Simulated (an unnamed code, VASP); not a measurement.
# Cross-check of ZnCr2S4 (Kalininite) between VASP and the unnamed code, part 2 of 2

Aim: how closely do two programs agree when they are given the same cell, functional and k mesh? The cell is taken from a series of VASP runs on this material, whose earlier steps may have relaxed, scaled or displaced it; both programs get it as it stands.

VASP 6.6.1 and the unnamed code.

So far: Starting point; VASP: single point, PBE, DFT+U.

In doubt: warnings of the run leave room for a lower electronic state, so energies may not be the lowest and differences between runs may mislead.

### Step 3. The unnamed code: single point, PBE, DFT+U

Level of this step: the unnamed code beside VASP: Kohn-Sham DFT, plane waves, PBE, DFT+U (unnamed code).

The unnamed code runs on its default PAW (the set named soft_2) files.

The same cell, functional, mesh and smearing now go to the unnamed code, which takes its cutoff from its data sets.

The input, input.yaml:

```yaml
crystal:
  lattice:
    - [0.0, 4.993, 4.993]
    - [4.993, 0.0, 4.993]
    - [4.993, 4.993, 0.0]
  atoms:
    - { symbol: Zn, position: [0.0, 0.0, 0.0] }
    - { symbol: Zn, position: [0.25, 0.25, 0.25] }
    - { symbol: Cr, position: [0.625, 0.625, 0.625], spin: 3.0 }
    - { symbol: Cr, position: [0.125, 0.625, 0.625], spin: 3.0 }
    - { symbol: Cr, position: [0.625, 0.625, 0.125], spin: -3.0 }
    - { symbol: Cr, position: [0.625, 0.125, 0.625], spin: -3.0 }
    - { symbol: S, position: [0.3842, 0.3842, 0.3842] }
    - { symbol: S, position: [0.4026, 0.8658, 0.8658] }
    - { symbol: S, position: [0.3842, 0.3842, 0.8474] }
    - { symbol: S, position: [0.8658, 0.4026, 0.8658] }
    - { symbol: S, position: [0.8474, 0.3842, 0.3842] }
    - { symbol: S, position: [0.8658, 0.8658, 0.8658] }
    - { symbol: S, position: [0.3842, 0.8474, 0.3842] }
    - { symbol: S, position: [0.8658, 0.8658, 0.4026] }
hamiltonian:
  xc: pbe
  pseudopotentials: { kind: paw }
  hubbard: { sites: [{ species: Cr, l: d, u_eff: 3.5 }] }
magnetization:
  spin_polarized: true
kpoints:
  mp_grid: { grid: [4, 4, 4] }
scf:
  occupations: { method: fermi_dirac, width: 0.1 }
  n_extra_bands: 15
output:
  forces: true
  stress: true
  eigenvalues: true
```

The run is started by

```
$ dft run input.yaml --threads 4 --pin off --max-ram 9216MiB --backend cpu --events-out ev --progress --plain --runs-dir out
```

Numbers of over 12 decimals in the logs are rounded to 6 here.

What it wrote:

```text
Zn: projections on atomic orbitals take those of the free atom [Ar] 3d10 4s2, of charge +0.00 (hamiltonian.pseudopotentials.projection_atoms); the dataset's partial waves leave at most 6.8e-7 of an orbital's norm unspanned inside its sphere
Cr: projections on atomic orbitals take those of the free atom [Ne] 3s2 3p6 3d5 4s1, of charge +0.00 (hamiltonian.pseudopotentials.projection_atoms); the dataset's partial waves leave at most 7.0e-7 of an orbital's norm unspanned inside its sphere
S: projections on atomic orbitals take those of the free atom [Ne] 3s2 3p4, of charge +0.00 (hamiltonian.pseudopotentials.projection_atoms); the dataset's partial waves leave at most 1.6e-7 of an orbital's norm unspanned inside its sphere
scf.n_extra_bands = 15 over 64 filled bands (N_el = 128.0): the run solves 79 bands
Engine: dft, x86_64-unknown-linux-gnu
Pseudopotentials: kind: paw
Pseudopotential: Zn, paw, valence charge 12, recommended cutoff 420 eV (normal), Zn.paw
Pseudopotential: Cr, paw, valence charge 14, recommended cutoff 420 eV (normal), Cr.paw
Pseudopotential: S, paw, valence charge 6, recommended cutoff 420 eV (normal), S.paw
Functional definition: PBE
  parameter kappa = 0.804
  parameter beta = 0.066725
  exchange = pbe_x(kappa = kappa, mu = beta*pi^2/3)
  correlation = pbe_c(beta = beta)
Crystal: 14 atoms, lattice volume = 248.951 Å³
Basis set: ecut = 420 eV, 4909 PW (Γ), exchange–correlation on 96×96×96 points (8 copies of the dense FFT grid, shifted against one another)
Bands: 79, of which v1, the nominal top of the filled ones, is band 64 counted from 1 (63 counted from 0)
Symmetry: 8 space group operations
Space group: Imma (ITA 74), of the structure as read, at distance tolerance 6.3e-5 Å
Magnetic group: BNS 141.555 (UNI 1215), of the structure as read, at distance tolerance 6.3e-5 Å
k-points: 18 of 64
Non-local potential: Zn, projectors of the file, l = 0: 2, l = 1: 2, l = 2: 3, l = 3: 1
Non-local potential: Cr, projectors of the file, l = 0: 3, l = 1: 2, l = 2: 3, l = 3: 1
Non-local potential: S, projectors of the file, l = 0: 2, l = 1: 2, l = 2: 2
PAW form: soft (Blöchl's): semilocal exchange-correlation on the pseudo side does not see the compensation charge
PAW one-centre angular grid: Zn, 590 points (default); XC on 64 Gauss nodes
PAW one-centre angular grid: Cr, 590 points (default); XC on 64 Gauss nodes
PAW one-centre angular grid: S, 110 points (default); XC on 64 Gauss nodes
Initial density: superposition of atomic densities (chi_scale 0.1, normalization cell, long waves kept (reshape's long-wave potential 0.01 eV rms))
Starting moments: Σ|m| = 12 μB on 4 of 14 sites
Starting magnetic order: altermagnet, d-wave, planar spin-momentum locking; spin-degenerate planes through Γ normal to [1 -1 1], [1 1 -1] of the run's lattice
Initial wavefunctions: pseudopotential atomic-orbital guess
Functional: x = pbe(κ = 0.804, μ = 0.219515), c = pbe(β = 0.066725)
SCF iter   1: F=—  HF=-27364.933109 eV  |F-HF|=—  |Δ(HF+E_count)|=         —  Δρ=3.13e-2 (↑3.13e-2 ↓3.13e-2)  dr2=5.70e0  dr2_m=8.70e-1  M=0.000 μB ∫|m|=14.288 μB  β_m=1.00  ethr=3.10e-3  ⟨swp⟩=6.3  Hψ=10561  notcnv=0
preconditioner: auto → Resta (q_TF=auto, 2.442 Å⁻¹)  ε∞=8.6  [insulator: Δε(μ)=0.582 eV  Ē_g=8.371 eV  σ=0.100 eV  W_gap=0.90  n_scr=58 (ndim 8)  ℏωp=23.1 eV  f_vac=0.000  D(μ)=0.20/eV (n_scr^D=0)  ε∞_Penn≈8.6]
spin=Collinear: Resta preconditioning applied to the charge; magnetization (m = ρ↑ − ρ↓) channel mixes plain (no charge-response kernel on spin).
SCF iter   2: F=—  HF=-27366.909104 eV  |F-HF|=—  |Δ(HF+E_count)|=    1.98e0  Δρ=1.52e-2 (↑1.52e-2 ↓1.52e-2)  dr2=2.24e0  dr2_m=4.36e-2  M=-0.000 μB ∫|m|=15.022 μB  β_m=1.00  ethr=3.10e-3  ⟨swp⟩=2.0  Hψ=5682  notcnv=0  defer=78
SCF iter   3: F=—  HF=-27367.199213 eV  |F-HF|=—  |Δ(HF+E_count)|=   2.90e-1  Δρ=7.29e-3 (↑7.29e-3 ↓7.29e-3)  dr2=5.87e-1  dr2_m=3.69e-3  M=0.000 μB ∫|m|=15.131 μB  β_m=1.00  ethr=1.75e-3  ⟨swp⟩=2.2  Hψ=3898  notcnv=0  defer=78
SCF iter   4: F=—  HF=-27367.480647 eV  |F-HF|=—  |Δ(HF+E_count)|=   2.81e-1  Δρ=2.34e-3 (↑2.34e-3 ↓2.34e-3)  dr2=4.64e-2  dr2_m=2.05e-3  M=0.000 μB ∫|m|=15.017 μB  β_m=0.30  ethr=4.59e-4  ⟨swp⟩=2.2  Hψ=4382  notcnv=0  defer=78
SCF iter   5: F=—  HF=-27367.720166 eV  |F-HF|=—  |Δ(HF+E_count)|=   2.40e-1  Δρ=1.67e-3 (↑1.67e-3 ↓1.67e-3)  dr2=1.62e-2  dr2_m=2.69e-3  M=-0.000 μB ∫|m|=14.923 μB  β_m=0.30  ethr=3.63e-5  ⟨swp⟩=2.2  Hψ=4125  notcnv=0  defer=74
SCF iter   6: F=—  HF=-27367.857746 eV  |F-HF|=—  |Δ(HF+E_count)|=   1.38e-1  Δρ=1.43e-3 (↑1.43e-3 ↓1.43e-3)  dr2=2.92e-3  dr2_m=3.89e-3  M=-0.000 μB ∫|m|=14.825 μB  β_m=0.30  ethr=1.26e-5  ⟨swp⟩=2.1  Hψ=4434  notcnv=0  defer=72
SCF iter   7: F=—  HF=-27367.934722 eV  |F-HF|=—  |Δ(HF+E_count)|=   7.70e-2  Δρ=2.05e-3 (↑2.05e-3 ↓2.05e-3)  dr2=9.15e-3  dr2_m=7.91e-3  M=0.000 μB ∫|m|=14.708 μB  β_m=0.30  ethr=2.28e-6  ⟨swp⟩=2.0  Hψ=4996  notcnv=0  defer=72
SCF iter   8: F=—  HF=-27367.978611 eV  |F-HF|=—  |Δ(HF+E_count)|=   4.39e-2  Δρ=1.59e-3 (↑1.59e-3 ↓1.59e-3)  dr2=4.43e-4  dr2_m=5.72e-3  M=0.000 μB ∫|m|=14.645 μB  β_m=0.30  ethr=2.28e-6  ⟨swp⟩=2.0  Hψ=5022  notcnv=0  defer=72
[...]
SCF iter  15: F=—  HF=-27368.046730 eV  |F-HF|=—  |Δ(HF+E_count)|=   1.36e-3  Δρ=9.16e-4 (↑9.16e-4 ↓9.16e-4)  dr2=2.84e-4  dr2_m=1.86e-3  M=0.000 μB ∫|m|=14.316 μB  β_m=0.30  ethr=2.28e-7  ⟨swp⟩=2.1  Hψ=5214  notcnv=0  defer=66
Mixer restart at iter 15: flushing history
spin-set hold released at iteration 15 (site moments' squared step at or under half its running peak, from the soft ceiling on): the magnetisation degrees of freedom join the quasi-Newton model from the next iteration; the mixer history was flushed
SCF iter  16: F=—  HF=-27368.048252 eV  |F-HF|=—  |Δ(HF+E_count)|=   1.52e-3  Δρ=7.81e-4 (↑7.81e-4 ↓7.81e-4)  dr2=1.14e-4  dr2_m=1.37e-3  M=0.000 μB ∫|m|=14.292 μB  β_m=0.46  ethr=2.22e-7  ⟨swp⟩=2.1  Hψ=3966  notcnv=0  defer=62
SCF iter  17: F=—  HF=-27368.051555 eV  |F-HF|=—  |Δ(HF+E_count)|=   3.30e-3  Δρ=4.63e-4 (↑4.63e-4 ↓4.63e-4)  dr2=4.02e-4  dr2_m=4.13e-4  M=-0.000 μB ∫|m|=14.199 μB  β_m=0.56  ethr=8.94e-8  ⟨swp⟩=2.8  Hψ=5384  notcnv=0  defer=62
SCF iter  18: F=—  HF=-27368.052103 eV  |F-HF|=—  |Δ(HF+E_count)|=   5.48e-4  Δρ=6.20e-5 (↑6.20e-5 ↓6.20e-5)  dr2=3.16e-5  dr2_m=1.53e-6  M=0.000 μB ∫|m|=14.136 μB  β_m=0.74  ethr=8.94e-8  ⟨swp⟩=2.8  Hψ=5415  notcnv=0  defer=54
SCF iter  19: F=—  HF=-27368.052136 eV  |F-HF|=—  |Δ(HF+E_count)|=   3.27e-5  Δρ=2.30e-5 (↑2.30e-5 ↓2.30e-5)  dr2=6.85e-6  dr2_m=9.58e-8  M=0.000 μB ∫|m|=14.137 μB  β_m=0.87  ethr=2.47e-8  ⟨swp⟩=2.0  Hψ=3844  notcnv=0  defer=62
SCF iter  20: F=—  HF=-27368.052138 eV  |F-HF|=—  |Δ(HF+E_count)|=   1.95e-6  Δρ=9.32e-6 (↑9.32e-6 ↓9.32e-6)  dr2=7.18e-7  dr2_m=1.62e-8  M=-0.000 μB ∫|m|=14.138 μB  β_m=0.73  ethr=5.35e-9  ⟨swp⟩=2.0  Hψ=4217  notcnv=0  defer=62
SCF iter  21: F=-27368.052138 eV  HF=-27368.052138 eV  |F-HF|=1.30e-7  |Δ(HF+E_count)|=   2.03e-7  Δρ=3.57e-6 (↑3.57e-6 ↓3.57e-6)  dr2=7.52e-8  dr2_m=3.57e-9  M=0.000 μB ∫|m|=14.137 μB  ethr=7.81e-11  ⟨swp⟩=9.3  Hψ=11265  notcnv=0
SCF 1 converged in 21 iterations: F = -27368.052138 eV  dr2 = 7.52e-8
  greatest PAW one-centre occupation: 1.000 electrons in one spin orbital (limit 2), on the Cr atom at site 3 (counted from 0), in its partial waves of l = 0
WARN: an SCF from ferromagnetic starting moments (0.00, 0.00, -3.07, -3.07, -3.07, -3.07, 0.00, 0.00, 0.00, 0.00, 0.00, 0.00, 0.00, 0.00 Bohr magnetons, atom by atom) was not made, by what the run has read of turns of its moments that order reads lower: the deck asks for what bars it, or types moments that do (magnetization.spin_polarized, in the input reference, names some of the keys), or the run goes by scf.lower_state_search: light, the default, which as a rule tries one only behind a close that has lost an order of both signs, or on which an open d or half-filled 4f shell of a PAW file has lost a moment that was set nearer to Hund's than to what is left; [rest of the remark cut]
SCF converged after 21 iterations
Magnetization: 0.0000 μB (64.0000 up, 64.0000 down)
Absolute magnetization: 14.1439 μB (∫|ρ↑−ρ↓|, with the PAW one-centre terms)
Spin contamination: 6.4195 ħ² per cell (⟨S²⟩ above its minimum at these occupations)
Per-site moments (μB) at R_I (Å): [(1.4172721515439345e-10, 0.957478), (1.4172734115615595e-10, 0.957478), (2.850767, 0.993356), (2.850767, 0.993356), (-2.850767, 0.993356), (-2.850767, 0.993356), (0.038467, 0.957478), (0.038467, 0.957478), (-0.038467, 0.957478), (-0.038467, 0.957478), (0.038467, 0.957478), (0.038467, 0.957478), (-0.038467, 0.957478), (-0.038467, 0.957478)]
Free energy (F): -27368.052138 eV
Harris-Foulkes:  -27368.052138 eV  (|F-HF|=1.30e-7)
Internal energy: -27368.050791 eV  (E = F + TS)
E sigma→0 (E₀):  -27368.051464 eV
Entropy (-TS):   -0.001346 eV (-0.096 meV/atom)
Fermi energy:    8.670967 eV
--- Per-component energies (eV) ---
  E_band       = -1044.092084
  E_kinetic    = 2487.541970
  E_local      = -12636.201900  (includes V_loc(G=0)·N_el)
  E_nonlocal   = 1779.807218
  E_hartree    = 5326.855968
  E_xc         = -1609.501617
  E_vxc        = -1515.196085  (∫ρ·V_xc dr)
  E_hubbard    = 7.686880  (on-site DFT+U / exact-exchange correction)
  E_vhub       = -17.328616  (the Hubbard potential's part of the band-sum identity)
  E_paw        = -13244.891171  (= ΣΔE_a)
  E_vpaw       = -1796.395363  (= ΣTr[D̂ρ^β])
  E_aug_tail   = 0.000830  (compensation charges beyond the density's cutoff)
  E_ewald      = -9479.348970
  E_smearing   = -0.001346  (= −TS)
  E_closure    = 0.000000  (closes the sum)
  Σ components = -27368.052138   (vs F -27368.052138, Δ=0.00e0)
--- Forces (eV/Å), atoms counted from 1 ---
  atom   1  Zn    -0.00000003     0.00000000    -0.00000000
  atom   2  Zn     0.00000003    -0.00000000     0.00000000
  atom   3  Cr     0.00000000     0.00000000     0.00000000
  atom   4  Cr     0.00000000    -0.00000000     0.00000000
  atom   5  Cr     0.00000000     0.00000000    -0.00000000
  atom   6  Cr     0.00000000     0.00000000    -0.00000000
  atom   7  S     -0.09267762    -0.05573784    -0.05573784
  atom   8  S      0.09267762    -0.05573784    -0.05573784
  atom   9  S      0.09267763     0.05573782    -0.05573782
  atom  10  S     -0.09267763     0.05573782    -0.05573782
  atom  11  S     -0.09267762     0.05573784     0.05573784
  atom  12  S      0.09267762     0.05573784     0.05573784
  atom  13  S      0.09267763    -0.05573782     0.05573782
  atom  14  S     -0.09267763    -0.05573782     0.05573782
  max |Σ_I F_I| component: 1.39e-17 eV/Å
--- Stress (GPa, compression-positive) ---
        3.882998       0.000000      -0.000000
       -0.000000       3.662186      -0.000000
       -0.000000      -0.000000       3.662186
  P = ⅓ Tr σ = 3.7358 GPa (37.358 kbar)
--- Band table (eV; the first three rows and the last of 36) ---
  k-point 0 ↑: bands = [... 60 lower, 6.7560, 8.0866, 8.0879, 8.0904, 10.2309, 10.2451, 10.3774, 10.4571, ... 11 higher]
  k-point 1 ↑: bands = [... 60 lower, 6.9050, 7.2768, 7.9045, 7.9407, 9.9562, 10.1534, 10.2407, 10.3331, ... 11 higher]
  k-point 2 ↑: bands = [... 60 lower, 7.0727, 7.2656, 7.5803, 7.5914, 9.7034, 10.0205, 10.0936, 10.2986, ... 11 higher]
  k-point 17 ↓: bands = [... 60 lower, 7.0746, 7.0746, 7.2587, 7.2587, 9.5978, 9.5978, 10.0851, 10.0851, ... 11 higher]
Occupation matrices written to <dir>
```

Wall time 38 s (4 threads of Intel Xeon Platinum 8375C at 2.90GHz (Ice Lake), shared host); peak memory 1.3 GiB.

The run ends at a pressure of 3.74 GPa, with forces up to 0.12 eV/Å.

### Step 4. Side by side

Known differences besides the potentials themselves: U acts on the PAW sphere in VASP and on atomic orbitals in the unnamed code, so only states and trends compare; the data sets hold 128 valence electrons in the unnamed code (default PAW (the set named soft_2) files) and 120 in VASP; the cutoff is 420 eV in the unnamed code and 350 eV in VASP (PREC = Normal); site moments are counted in spheres of each program's own size. Total energies have different zeros and are not compared.

Compared:

```csv
quantity,unnamed code,VASP,difference
pressure (GPa),3.74,4.07,-0.34
gap on the k mesh (eV),1.149,1.342,-0.193
moment on Cr3 (μB),2.85,3.04,-0.18
moment on Cr4 (μB),2.85,3.04,-0.18
moment on Cr5 (μB),-2.85,-3.04,+0.18
moment on Cr6 (μB),-2.85,-3.04,+0.18
```

Forces on 8 of the 14 atoms, those with the largest forces and the largest differences (eV/Å; atoms numbered as in POSCAR):

```csv
atom,"unnamed code x, y, z","VASP x, y, z"
S7,"-0.093, -0.056, -0.056","-0.142, -0.112, -0.112"
S8,"0.093, -0.056, -0.056","0.142, -0.112, -0.112"
S9,"0.093, 0.056, -0.056","0.142, 0.112, -0.112"
S10,"-0.093, 0.056, -0.056","-0.142, 0.112, -0.112"
S11,"-0.093, 0.056, 0.056","-0.142, 0.112, 0.112"
S12,"0.093, 0.056, 0.056","0.142, 0.112, 0.112"
S13,"0.093, -0.056, 0.056","0.142, -0.112, 0.112"
S14,"-0.093, -0.056, 0.056","-0.142, -0.112, 0.112"
```

The forces differ by 41 meV/Å r.m.s., which is 43.9 % of the r.m.s. force of 0.09 eV/Å (both taken over all components). A gap on the mesh is an upper bound, since the band edges may lie between its points.

### Step 5. What came out

| Quantity | Value |
| --- | --- |
| r.m.s. force difference (single point, PBE, DFT+U) | 41 meV/Å |
| difference in gap on the k mesh (single point, PBE, DFT+U) | -0.19 eV |

**Reading.** The r.m.s. force difference is 41 meV/Å (single point, PBE, DFT+U). How closely two codes agree says nothing of how well the functional describes the real material.

[Lines on the potential files, build, host, timing and source positions are cut from VASP's logs without a mark.]

[Logs are printed without paths, hosts, clocks, repeated set-up lines and the standing remarks that a program may print on its own settings, such as how far it seeks lower states.]

[Hosts, paths, dates, database ids (printed as entryN), source tags and the programs' standing remarks are cut or masked in the printed files.]
